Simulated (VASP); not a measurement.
# LaMnO3: magnetic orders, part 2 of 4

Aim: compare collinear orders of LaMnO3. The start is a cell from a database of measured crystal structures.

VASP 6.6.1, plane waves and PAW; the level of theory is named at each step.

Still holding for the runs below: The magnetic state follows from one typed start and may not be the lowest.

So far: Starting point; Magnetic order, 10 atoms, start order ferro.

### Step 2. Magnetic order, 10 atoms, start order ferro (continued)

Level of this step: PBE, DFT+U (Mn d 4 eV), spin-polarised, from parallel moments; plane waves and PAW (La, Mn_pv, O) (VASP).

Valence density in the ac plane of the conventional cell at fractional y = 0.000, with atoms of La and Mn and O within 0.2 Å of it. It is the smooth field of the valence electrons, not physical close to the nuclei.

Values in e/Å³, 24 rows by 15 columns, each cell a mean:
```
 9  4  1  0  0  0  0  0  0  0  0  1  1  2  7
 1  0  0  0  0  0  0  0  0  1  2  2  1  0  1
 0  0  0  0  0  0  0  0  0  1  1  1  1  0  0
 0  0  0  0  0  0  0  0  0  0  0  0  0  0  0
 1  1  1  0  0  1  1  1  0  0  0  0  0  1  1
 1  2  1  0  1  3  6  5  2  0  0  0  1  2  1
 1  2  1  0  1  2  4  4  1  0  0  0  1  2  1
 1  1  0  0  0  0  1  1  0  0  0  0  0  1  1
 0  0  0  0  0  0  0  0  0  0  0  0  0  0  0
 0  0  0  0  0  0  0  0  0  1  2  2  1  0  0
 2  1  0  0  0  0  0  0  0  1  1  1  1  1  2
13  6  1  0  0  0  0  0  0  0  0  0  0  3 10
 9  4  1  0  1  0  0  0  0  0  0  0  0  2  8
 1  0  1  1  2  1  0  0  0  0  0  0  0  0  1
 0  0  0  1  2  1  0  0  0  0  0  0  0  0  0
 0  0  0  0  0  0  0  0  0  0  0  0  0  0  0
 1  1  1  0  0  0  0  1  1  1  0  0  0  1  1
 1  2  1  0  0  0  1  4  6  4  1  0  1  2  1
 1  2  1  0  0  0  1  3  5  3  1  0  1  1  1
 1  1  0  0  0  0  0  0  1  0  0  0  0  1  1
 0  0  0  0  1  0  0  0  0  0  0  0  0  0  0
 0  0  1  1  2  1  0  0  0  0  0  0  0  0  0
 2  1  1  1  2  1  0  0  0  0  0  0  0  1  2
13  6  1  0  0  0  0  0  0  0  0  0  0  3 10
```
Columns run along a (5.5 Å), rows up along c (13.3 Å), edges of the conventional cell, whose origin can differ from the input's. Atoms in or near the plane, at fractional coordinates: La at (0.00, 0.75), La at (0.00, 0.25), Mn at (0.00, 0.00), Mn at (0.00, 0.50), O at (0.56, 0.25), O at (0.44, 0.75).

The largest moment at the end is 3.91 μB, and the moments of the cell sum to 8.00 μB.

### Step 3. Magnetic order, 20 atoms, start order antiferro q=(0,0,1/2)

This step: PBE, DFT+U (Mn d 4 eV), spin-polarised, from moments of both signs; plane waves and PAW (La, Mn_pv, O) (VASP 6.6.1).

System of this step: LaMnO3. The structure is trigonal, space group R-3c (No. 167). Conventional cell: a = 5.501 Å, b = 5.501 Å, c = 13.276 Å, α = 90.00°, β = 90.00°, γ = 120.00°. Nearest to La lie 12 O at 2.44 to 3.06 Å. Nearest to Mn lie 6 O at 1.96 Å. Nearest to O lie 2 Mn at 1.96 Å and 4 La at 2.44 to 3.06 Å. Nearest to O lie 2 Mn at 1.96 Å and 4 La at 2.44 to 3.06 Å. Farther neighbours and most contacts between anions are not listed.

INCAR

```
SYSTEM = LaMnO3
PREC = Normal
ENCUT = 480
EDIFF = 1E-06
NELM = 150
ISMEAR = -1
SIGMA = 0.05
LREAL = Auto
ALGO = Normal
GGA = PE
NBANDS = 104
ISPIN = 2
MAGMOM = 0 0 0 0 4.5 -4.5 4.5 -4.5 0 0 0 0 0 0 0 0 0 0 0 0
LDAU = .TRUE.
LDAUTYPE = 2
LDAUL = -1 2 -1
LDAUU = 0 4 0
LDAUJ = 0 0 0
LDAUPRINT = 1
LASPH = .TRUE.
LMAXMIX = 6
AMIX = 0.2
BMIX = 1E-04
AMIX_MAG = 0.8
BMIX_MAG = 1E-04
LORBIT = 11
LWAVE = .FALSE.
LCHARG = .TRUE.
KPAR = 4
```

POSCAR

```
LaMnO3
1.0
    2.7504000000      1.5879441804      4.4253333333
   -2.7504000000      1.5879441804      4.4253333333
    0.0000000000     -6.3517767216      8.8506666666
La Mn O
4 4 12
Direct
    0.7500000000      0.7500000000      0.3750000000
    0.7500000000      0.7500000000      0.8750000000
    0.2500000000      0.2500000000      0.1250000000
    0.2500000000      0.2500000000      0.6250000000
    0.0000000000      0.0000000000      0.0000000000
    0.0000000000      0.0000000000      0.5000000000
    0.5000000000      0.5000000000      0.2500000000
    0.5000000000      0.5000000000      0.7500000000
    0.8067000000      0.6933000000      0.1250000000
    0.8067000000      0.6933000000      0.6250000000
    0.2500000000      0.8067000000      0.3466500000
    0.2500000000      0.8067000000      0.8466500000
    0.6933000000      0.2500000000      0.4033500000
    0.6933000000      0.2500000000      0.9033500000
    0.1933000000      0.3067000000      0.3750000000
    0.1933000000      0.3067000000      0.8750000000
    0.7500000000      0.1933000000      0.1533500000
    0.7500000000      0.1933000000      0.6533500000
    0.3067000000      0.7500000000      0.0966500000
    0.3067000000      0.7500000000      0.5966500000
```

KPOINTS

```
Automatic mesh
0
Gamma
8 8 4
0 0 0
```

Potentials, in the order of the species: La, Mn_pv and O (PBE family, release 64).

The run is started by

```sh
mpirun -np 4 vasp_std
```

Output:

```text
[banner, memory and clock lines left out]
running    4 mpi-ranks, on    1 nodes
 distrk:  each k-point on    1 cores,    4 groups
 distr:  one band on    1 cores,    1 groups

 POSCAR found type information on POSCAR LaMnO
 POSCAR found :  3 types and      20 ions
 LDA part: xc-table for (Slater+PW92), standard interpolation
|                                                                             |
|           W    W    AA    RRRRR   N    N  II  N    N   GGGG   !!!           |
|           W    W   A  A   R    R  NN   N  II  NN   N  G    G  !!!           |
|           W    W  A    A  R    R  N N  N  II  N N  N  G       !!!           |
|           W WW W  AAAAAA  RRRRR   N  N N  II  N  N N  G  GGG   !            |
|           WW  WW  A    A  R   R   N   NN  II  N   NN  G    G                |
|           W    W  A    A  R    R  N    N  II  N    N   GGGG   !!!           |
|                                                                             |
|     Your reciprocal lattice and k-lattice belong to different lattice       |
|     classes:                                                                |
|                                                                             |
|        The reciprocal lattice is base-centered monoclinic,                  |
|        whereas your k-lattice is rhombohedral (trigonal).                   |
|                                                                             |
|     Results are often still useful ...                                      |
|                                                                             |

 POSCAR, INCAR and KPOINTS ok, starting setup
 FFT: planning ... GRIDC
 FFT: planning ... GRID_SOFT
 FFT: planning ... GRID
 WAVECAR not read
 entering main loop
       N       E                     dE             d eps       ncg     rms          rms(c)
DAV:   1     0.260482703392E+04    0.26048E+04   -0.66665E+04 39440   0.245E+03
DAV:   2     0.719140040584E+03   -0.18857E+04   -0.17574E+04 36360   0.667E+02
DAV:   3     0.668493413380E+02   -0.65229E+03   -0.60859E+03 39720   0.301E+02
DAV:   4    -0.146708904065E+03   -0.21356E+03   -0.20344E+03 54592   0.144E+02
DAV:   5    -0.180716195546E+03   -0.34007E+02   -0.33155E+02 61048   0.631E+01    0.580E+01
DAV:   6    -0.157301986269E+03    0.23414E+02   -0.15347E+02 46232   0.530E+01    0.366E+01
DAV:   7    -0.158165492018E+03   -0.86351E+00   -0.57952E+01 58224   0.315E+01    0.370E+01
DAV:   8    -0.158617171477E+03   -0.45168E+00   -0.58653E+00 59024   0.125E+01    0.279E+01
DAV:   9    -0.158622744746E+03   -0.55733E-02   -0.95331E-01 64024   0.449E+00    0.218E+01
DAV:  10    -0.158545078462E+03    0.77666E-01   -0.55507E-01 50960   0.417E+00    0.982E+00
DAV:  11    -0.158559883536E+03   -0.14805E-01   -0.12274E-01 60016   0.214E+00    0.391E+00
DAV:  12    -0.158555392722E+03    0.44908E-02   -0.55907E-02 56280   0.913E-01    0.349E+00
DAV:  13    -0.158556583724E+03   -0.11910E-02   -0.90257E-03 59288   0.640E-01    0.189E+00
DAV:  14    -0.158556488628E+03    0.95096E-04   -0.52230E-03 56976   0.418E-01    0.827E-01
DAV:  15    -0.158556468426E+03    0.20202E-04   -0.11165E-03 58824   0.195E-01    0.470E-01
DAV:  16    -0.158556551234E+03   -0.82808E-04   -0.10006E-03 56856   0.127E-01    0.166E-01
DAV:  17    -0.158556511972E+03    0.39262E-04   -0.23343E-04 53992   0.920E-02    0.143E-01
DAV:  18    -0.158556536999E+03   -0.25027E-04   -0.36391E-04 55440   0.774E-02    0.921E-02
DAV:  19    -0.158556511408E+03    0.25591E-04   -0.12547E-04 55304   0.643E-02    0.227E-02
DAV:  20    -0.158556510893E+03    0.51517E-06   -0.74344E-05 50000   0.308E-02    0.250E-02
DAV:  21    -0.158556511534E+03   -0.64031E-06   -0.65566E-06 39752   0.172E-02
   1 F= -.15855651E+03 E0= -.15855326E+03  d E =-.650275E-02  mag=     0.0000
```

Elapsed: 13 min, on 4 MPI ranks of Intel Xeon 6975P-C (Granite Rapids), shared host; peak memory 6.9 GiB; 50 min of CPU time.

Parts of OUTCAR (step 3):

```text
  LATTYP: Found a base centered monoclinic cell.
 ALAT       =     9.4032211143
 B/A-ratio  =     0.5849910295
 C/A-ratio  =     1.0132341850
 COS(beta)  =    -0.3377447283

 Subroutine GETGRP returns: Found  4 space group operations
 (whereof  2 operations were pure point group operations)

The static configuration has the point symmetry S_2 .
 The point group associated with its full space group is C_2h.

 Found     78 irreducible k-points:

   k-points           NKPTS =     78   k-points in BZ     NKDIM =     78   number of bands    NBANDS=    104

   dimension x,y,z NGX =    30 NGY =   30 NGZ =   60
   dimension x,y,z NGXF=    60 NGYF=   60 NGZF=  120

   ENCUT  =  480.0 eV  35.28 Ry    5.94 a.u.   9.73  9.73 19.46*2*pi/ulx,y,z

   NELECT =     168.0000    total number of electrons

atom =   5  type =  2  l = 2

 onsite density matrix

spin component  1

  0.8851  0.0603 -0.0002  0.0745 -0.0002
  0.0603  0.8290 -0.0001 -0.0028  0.0714
 -0.0002 -0.0001  0.9538  0.0003  0.0001
  0.0745 -0.0028  0.0003  0.8266 -0.0580
 -0.0002  0.0714  0.0001 -0.0580  0.8875

spin component  2

  0.1099 -0.0369 -0.0001 -0.0580  0.0001
 -0.0369  0.1540 -0.0000  0.0001 -0.0580
 -0.0001 -0.0000  0.0594  0.0002  0.0001
 -0.0580  0.0001  0.0002  0.1537  0.0365
  0.0001 -0.0580  0.0001  0.0365  0.1098

 occupancies and eigenvectors

  o =  0.0594  v =  0.0000  0.0000  0.0000  0.0000  0.0000 -0.0151 -0.0012 -0.9998 -0.0105  0.0078      0.0000  0.0000  0.0000  0.0000  0.0000  0.0000  0.0000  0.0000  0.0000  0.0000
  o =  0.0597  v =  0.0000  0.0000  0.0000  0.0000  0.0000 -0.7882 -0.4158  0.0155 -0.4183 -0.1752      0.0000  0.0000  0.0000  0.0000  0.0000  0.0000  0.0000  0.0000  0.0000  0.0000
  o =  0.0598  v =  0.0000  0.0000  0.0000  0.0000  0.0000 -0.1751  0.4179  0.0126 -0.4154  0.7887      0.0000  0.0000  0.0000  0.0000  0.0000  0.0000  0.0000  0.0000  0.0000  0.0000
  o =  0.2037  v =  0.0000  0.0000  0.0000  0.0000  0.0000  0.3184  0.3418 -0.0014 -0.7320 -0.4959      0.0000  0.0000  0.0000  0.0000  0.0000  0.0000  0.0000  0.0000  0.0000  0.0000
  o =  0.2042  v =  0.0000  0.0000  0.0000  0.0000  0.0000 -0.4965  0.7319  0.0006  0.3414 -0.3182      0.0000  0.0000  0.0000  0.0000  0.0000  0.0000  0.0000  0.0000  0.0000  0.0000
  o =  0.7545  v = -0.5908  0.4761 -0.0014  0.6508  0.0275  0.0000  0.0000  0.0000  0.0000  0.0000      0.0000  0.0000  0.0000  0.0000  0.0000  0.0000  0.0000  0.0000  0.0000  0.0000
  o =  0.7629  v =  0.0304 -0.6482 -0.0016  0.4766  0.5931  0.0000  0.0000  0.0000  0.0000  0.0000      0.0000  0.0000  0.0000  0.0000  0.0000  0.0000  0.0000  0.0000  0.0000  0.0000
  o =  0.9538  v = -0.0139 -0.0228 -0.9992  0.0031 -0.0294  0.0000  0.0000  0.0000  0.0000  0.0000      0.0000  0.0000  0.0000  0.0000  0.0000  0.0000  0.0000  0.0000  0.0000  0.0000
  o =  0.9554  v =  0.7834  0.4714 -0.0260  0.3583  0.1871  0.0000  0.0000  0.0000  0.0000  0.0000      0.0000  0.0000  0.0000  0.0000  0.0000  0.0000  0.0000  0.0000  0.0000  0.0000
  o =  0.9554  v =  0.1901 -0.3612  0.0301  0.4700 -0.7820  0.0000  0.0000  0.0000  0.0000  0.0000      0.0000  0.0000  0.0000  0.0000  0.0000  0.0000  0.0000  0.0000  0.0000  0.0000

atom =   6  type =  2  l = 2

 onsite density matrix

spin component  1

spin component  2

 occupancies and eigenvectors

  o =  0.0594  v = -0.0151 -0.0012 -0.9998 -0.0105  0.0078  0.0000  0.0000  0.0000  0.0000  0.0000      0.0000  0.0000  0.0000  0.0000  0.0000  0.0000  0.0000  0.0000  0.0000  0.0000
  o =  0.0597  v = -0.7882 -0.4158  0.0155 -0.4183 -0.1752  0.0000  0.0000  0.0000  0.0000  0.0000      0.0000  0.0000  0.0000  0.0000  0.0000  0.0000  0.0000  0.0000  0.0000  0.0000
  o =  0.0598  v = -0.1751  0.4179  0.0126 -0.4154  0.7887  0.0000  0.0000  0.0000  0.0000  0.0000      0.0000  0.0000  0.0000  0.0000  0.0000  0.0000  0.0000  0.0000  0.0000  0.0000
  o =  0.2037  v =  0.3184  0.3418 -0.0014 -0.7320 -0.4959  0.0000  0.0000  0.0000  0.0000  0.0000      0.0000  0.0000  0.0000  0.0000  0.0000  0.0000  0.0000  0.0000  0.0000  0.0000
  o =  0.2042  v = -0.4965  0.7319  0.0006  0.3414 -0.3182  0.0000  0.0000  0.0000  0.0000  0.0000      0.0000  0.0000  0.0000  0.0000  0.0000  0.0000  0.0000  0.0000  0.0000  0.0000
  o =  0.7545  v =  0.0000  0.0000  0.0000  0.0000  0.0000 -0.5908  0.4761 -0.0014  0.6508  0.0275      0.0000  0.0000  0.0000  0.0000  0.0000  0.0000  0.0000  0.0000  0.0000  0.0000
  o =  0.7629  v =  0.0000  0.0000  0.0000  0.0000  0.0000  0.0304 -0.6482 -0.0016  0.4766  0.5931      0.0000  0.0000  0.0000  0.0000  0.0000  0.0000  0.0000  0.0000  0.0000  0.0000
  o =  0.9538  v =  0.0000  0.0000  0.0000  0.0000  0.0000 -0.0139 -0.0228 -0.9992  0.0031 -0.0294      0.0000  0.0000  0.0000  0.0000  0.0000  0.0000  0.0000  0.0000  0.0000  0.0000
  o =  0.9554  v =  0.0000  0.0000  0.0000  0.0000  0.0000  0.7834  0.4714 -0.0260  0.3583  0.1871      0.0000  0.0000  0.0000  0.0000  0.0000  0.0000  0.0000  0.0000  0.0000  0.0000
  o =  0.9554  v =  0.0000  0.0000  0.0000  0.0000  0.0000  0.1901 -0.3612  0.0301  0.4700 -0.7820      0.0000  0.0000  0.0000  0.0000  0.0000  0.0000  0.0000  0.0000  0.0000  0.0000

atom =   7  type =  2  l = 2

 onsite density matrix

spin component  1

  0.8851 -0.0603  0.0002  0.0745  0.0002
 -0.0603  0.8290 -0.0001  0.0028  0.0714
  0.0002 -0.0001  0.9538 -0.0003  0.0001
  0.0745  0.0028 -0.0003  0.8266  0.0580
[...]
85      10.0568      0.00000
     86      10.1345      0.00000
     87      11.3464      0.00000
     88      11.4133      0.00000
     89      11.4606      0.00000
    ...

 k-point     3 :       0.2500    0.0000    0.0000
  band No.  band energies     occupation
    ...
     80       6.7617      1.00000
     81       6.8424      1.00000
     82       6.9645      1.00000
     83       8.4254      1.00000
     84       8.5697      0.99998
     85       9.8135      0.00000
     86      10.0883      0.00000
     87      11.3656      0.00000
     88      11.4917      0.00000
     89      11.5619      0.00000
    ...

 k-point     4 :       0.3750    0.0000    0.0000
  band No.  band energies     occupation
    ...
     80       6.7629      1.00000
     81       6.8204      1.00000
     82       6.9499      1.00000
     83       8.3535      1.00000
     84       8.7361      0.99933
     85       9.5785      0.00007
     86      10.1413      0.00000
     87      11.3550      0.00000
     88      11.5624      0.00000
     89      11.6321      0.00000
    ...

  Total       16.3134599     16.3537800     15.3637662      0.0000000      0.2139244      0.0000000
  in kB      112.6933622    112.9718933    106.1328788      0.0000000      1.4777894      0.0000000
  external PRESSURE =     110.5993781 kB  Pullay stress =       0.0000000 kB

  energy-cutoff  :      480.00
  volume of cell :      231.93
      direct lattice vectors                 reciprocal lattice vectors
     2.750400000  1.587944180  4.425333333     0.181791739  0.104957510  0.075323893
    -2.750400000  1.587944180  4.425333333    -0.181791739  0.104957510  0.075323893
     0.000000000 -6.351776722  8.850666667     0.000000000 -0.104957510  0.037661946

 POSITION                                       TOTAL-FORCE (eV/Angst)
 -----------------------------------------------------------------------------------
      0.00000      0.00000      9.95700         0.117539     -0.000000     -0.000000
      0.00000     -3.17589     14.38233         0.117539     -0.000000     -0.000000
      0.00000      0.00000      3.31900         0.106806     -0.000000     -0.000000
      0.00000     -3.17589      7.74433         0.106806     -0.000000      0.000000
      0.00000      0.00000      0.00000         0.301922     -0.011827      0.008331
      0.00000     -3.17589      4.42533         0.301922     -0.011827      0.008331
      0.00000      0.00000      6.63800         0.301922      0.011827     -0.008331
      0.00000     -3.17589     11.06333         0.301922      0.011827     -0.008331
      0.31190      1.58794      7.74433         0.061396     -0.000000     -0.000000
      0.31190     -1.58794     12.16967         0.061396     -0.000000     -0.000000
     -1.53115     -0.52386      7.74433        -0.248439      0.361588      0.048920
     -1.53115     -3.69975     12.16967        -0.248439      0.361588      0.048920
      1.21925     -1.06408      7.74433        -0.248439     -0.361588     -0.048920
      1.21925     -4.23997     12.16967        -0.248439     -0.361588     -0.048920
     -0.31190     -1.58794      5.53167        -0.441396     -0.000000     -0.000000
     -0.31190     -4.76383      9.95700        -0.441396     -0.000000      0.000000
      1.53115      0.52386      5.53167         0.024345     -0.046191      0.021257
      1.53115     -2.65203      9.95700         0.024345     -0.046191      0.021257
     -1.21925      1.06408      5.53167         0.024345      0.046191     -0.021257
     -1.21925     -2.11181      9.95700         0.024345      0.046191     -0.021257
 -----------------------------------------------------------------------------------
    total drift:                                0.000702      0.000000     -0.000000

  FREE ENERGIE OF THE ION-ELECTRON SYSTEM (eV)
  ---------------------------------------------------
  free  energy   TOTEN  =      -158.5565115336 eV

  energy  without entropy=     -158.5500087802  energy(sigma->0) =     -158.55326016

 total charge
# of ion       s       p       d       f       tot
--------------------------------------------------
    1        2.009   5.703   0.581   0.216   8.511
    2        2.009   5.703   0.581   0.216   8.511
    3        2.009   5.703   0.582   0.217   8.512
    4        2.009   5.703   0.582   0.217   8.512
    5        0.307   6.379   4.939   0.000  11.625
    6        0.307   6.379   4.939   0.000  11.625
    7        0.307   6.379   4.939   0.000  11.625
    8        0.307   6.379   4.939   0.000  11.625
    9        1.572   3.475   0.000   0.000   5.047
   10        1.572   3.475   0.000   0.000   5.047
   11        1.566   3.494   0.000   0.000   5.059
   12        1.566   3.494   0.000   0.000   5.059
   13        1.566   3.494   0.000   0.000   5.059
   14        1.566   3.494   0.000   0.000   5.059
   15        1.566   3.494   0.000   0.000   5.060
   16        1.566   3.494   0.000   0.000   5.060
   17        1.572   3.475   0.000   0.000   5.047
   18        1.572   3.475   0.000   0.000   5.047
   19        1.572   3.475   0.000   0.000   5.047
   20        1.572   3.475   0.000   0.000   5.047
--------------------------------------------------
tot         28.094  90.143  22.081   0.868 141.186

 magnetization (x)
# of ion       s       p       d       f       tot
--------------------------------------------------
    1        0.000   0.000   0.000   0.000   0.000
    2        0.000   0.000   0.000   0.000   0.000
    3        0.000   0.000   0.006   0.003   0.010
    4       -0.000  -0.000  -0.006  -0.003  -0.010
    5        0.019   0.032   3.790   0.000   3.841
    6       -0.019  -0.032  -3.790   0.000  -3.841
    7        0.019   0.032   3.790   0.000   3.841
    8       -0.019  -0.032  -3.790   0.000  -3.841
    9        0.007  -0.056   0.000   0.000  -0.049
   10       -0.007   0.056   0.000   0.000   0.049
   11        0.001   0.006   0.000   0.000   0.007
   12       -0.001  -0.006   0.000   0.000  -0.007
   13       -0.001  -0.006   0.000   0.000  -0.007
   14        0.001   0.006   0.000   0.000   0.007
   15        0.000   0.000   0.000   0.000   0.000
   16        0.000   0.000   0.000   0.000   0.000
   17        0.007  -0.057   0.000   0.000  -0.050
   18       -0.007   0.057   0.000   0.000   0.050
   19        0.007  -0.057   0.000   0.000  -0.050
   20       -0.007   0.057   0.000   0.000   0.050
--------------------------------------------------
tot          0.000   0.000  -0.000   0.000  -0.000

[... 6 further parts left out ...]
[key lines of the parts left out:]
E-fermi :   9.1012
```

The gap is read on the k-mesh alone, so it is an upper bound where the band edges lie off the mesh.

Numbers from this step:

| Quantity | Value |
| --- | --- |
| electronic cycles | 21 |
| electrons | 168 |
| free energy (TOTEN) | -158.5565 eV |
| energy at zero smearing | -158.5533 eV |
| Fermi energy | 9.101 eV |
| metallic | no |
| gap on the k-mesh | 0.1870 eV |
| least direct gap on the k-mesh | 0.1947 eV |

Spin moment in the PAW sphere by atom:

```csv
atom,spin moment in the PAW sphere (μB)
La1,0.00
La2,0.00
La3,0.01
La4,-0.01
Mn5,3.84
Mn6,-3.84
Mn7,3.84
Mn8,-3.84
O9,-0.05
O10,0.05
O11,0.01
O12,-0.01
O13,-0.01
O14,0.01
O15,0.00
O16,0.00
O17,-0.05
O18,0.05
O19,-0.05
O20,0.05
```

Force by atom:

| atom | x (eV/Å) | y (eV/Å) | z (eV/Å) | size |
| --- | --- | --- | --- | --- |
| La1 | 0.118 | 0.000 | 0.000 | 0.118 |
| La2 | 0.118 | 0.000 | 0.000 | 0.118 |
| La3 | 0.107 | 0.000 | 0.000 | 0.107 |
| La4 | 0.107 | 0.000 | 0.000 | 0.107 |
| Mn5 | 0.302 | -0.012 | 0.008 | 0.302 |
| Mn6 | 0.302 | -0.012 | 0.008 | 0.302 |
| Mn7 | 0.302 | 0.012 | -0.008 | 0.302 |
| Mn8 | 0.302 | 0.012 | -0.008 | 0.302 |
| O9 | 0.061 | 0.000 | 0.000 | 0.061 |
| O10 | 0.061 | 0.000 | 0.000 | 0.061 |
| O11 | -0.248 | 0.362 | 0.049 | 0.441 |
| O12 | -0.248 | 0.362 | 0.049 | 0.441 |
| O13 | -0.248 | -0.362 | -0.049 | 0.441 |
| O14 | -0.248 | -0.362 | -0.049 | 0.441 |
| O15 | -0.441 | 0.000 | 0.000 | 0.441 |
| O16 | -0.441 | 0.000 | 0.000 | 0.441 |
| O17 | 0.024 | -0.046 | 0.021 | 0.056 |
| O18 | 0.024 | -0.046 | 0.021 | 0.056 |
| O19 | 0.024 | 0.046 | -0.021 | 0.056 |
| O20 | 0.024 | 0.046 | -0.021 | 0.056 |

[end of part 2 of 4]

[Lines on the potential files, build, host, timing and source positions are cut from VASP's logs without a mark.]

[Logs are printed without paths, hosts, clocks, repeated set-up lines and the standing remarks that a program may print on its own settings, such as how far it seeks lower states.]

[Hosts, paths, dates, database ids (printed as entryN), source tags and the programs' standing remarks are cut or masked in the printed files.]

[Runs that stopped without an error message from VASP are left out.]

[In band tables of VASP the shares of atoms and orbitals are scaled to a sum of 1 inside the atoms' spheres.]
